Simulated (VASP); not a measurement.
Cost and result of VASP (PAW) for the lattice constant a of BP (zinc blende). Static lattice. The cost counts the five points of the equation of state, each on the mesh and cut-off of its row, so the ratios hold those differences too. With PBE it took about 30 core-seconds. Times come from single runs on busy shared machines, so they are rough: good to a factor of about 2.

Measured: 4.525 Å at 0 K (as given by Daniel Mejia-Rodriguez et al., Physical Review B (2018), arXiv:1807.09216; static lattice: zero-point anharmonic expansion removed).

```tsv
level	k-mesh	cut-off (eV)	lattice constant a (Å)	error (%)	cost over PBE
PBE-D3(BJ)	10×10×10	520	4.506	-0.4	within a factor of 2
PBE-D4	10×10×10	520	4.503	-0.5	within a factor of 2
RPBE	10×10×10	520	4.572	+1.0	within a factor of 2
PBE	10×10×10	520	4.547	+0.5	reference
AM05	10×10×10	520	4.520	-0.1	within a factor of 2
rev-vdW-DF2	10×10×10	520	4.539	+0.3	about 2 times
revTPSS	10×10×10	520	4.532	+0.1	about 7 times
r2SCAN+rVV10	10×10×10	520	___	___	about 7 times
```

Problem. What belongs in the gaps?

Solution. 
- r2SCAN+rVV10, lattice constant a (Å): 4.528
- r2SCAN+rVV10, error (%): +0.1

Left out are levels that failed, ran on another kind of processor or have no fit band path; at most nine are shown.

The compound is BP in the zinc blende structure.
